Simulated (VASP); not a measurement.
Crystal: InRh.

```
In Rh
1.0
     3.19600    0.00000    0.00000
     0.00000    3.19600    0.00000
     0.00000    0.00000    3.19600
In Rh
1 1
Direct
  0.50000 0.50000 0.50000
  0.00000 0.00000 0.00000
```

- Program: VASP 6.6.1
- Task: relaxation of cell and atoms
- Functional: PBE
- Potentials or basis: VASP PAW PBE potentials, release 64 (In_d, Rh_pv)
- Cutoff: 600 eV
- k mesh: 14 × 14 × 14
- Occupations: gaussian, width 0.1 eV
- Spin: no spin polarisation

At the start: pressure 6.5 GPa; volume 16.32 Å³/atom.

**Question.** How do energy, volume and symmetry change on relaxing?

**Answer.** Over 5 steps the energy falls by 12.6 meV/atom and the volume is 16.97 Å³/atom (+3.9 %); space group Pm-3m (No. 221, to 0.05 Å).

Step by step:
| step | energy change (eV) | largest force (eV/Å) | pressure (GPa) | volume (Å³) |
| --- | --- | --- | --- | --- |
| 1 | 0.0000 | 0.0000 | 6.51 | 32.65 |
| 2 | 0.0216 | 0.0000 | -7.30 | 35.88 |
| 3 | -0.0252 | 0.0000 | -0.08 | 33.96 |
| 4 | -0.0252 | 0.0000 | 0.09 | 33.93 |
| 5 | -0.0252 | 0.0000 | 0.04 | 33.93 |

Final structure:
```
In Rh
1.0
     3.23742    0.00000    0.00000
     0.00000    3.23742    0.00000
     0.00000    0.00000    3.23742
In Rh
1 1
Direct
  0.50000 0.50000 0.50000
  0.00000 0.00000 0.00000
```

The PBE cell relaxation behind this (2 atoms in its input) took 3.6 min on one MPI rank of Intel Xeon Platinum 8559C (Emerald Rapids). The command was `mpirun -np 1 vasp_std > vasp.out`. The host was shared with other jobs, which can slow a run.
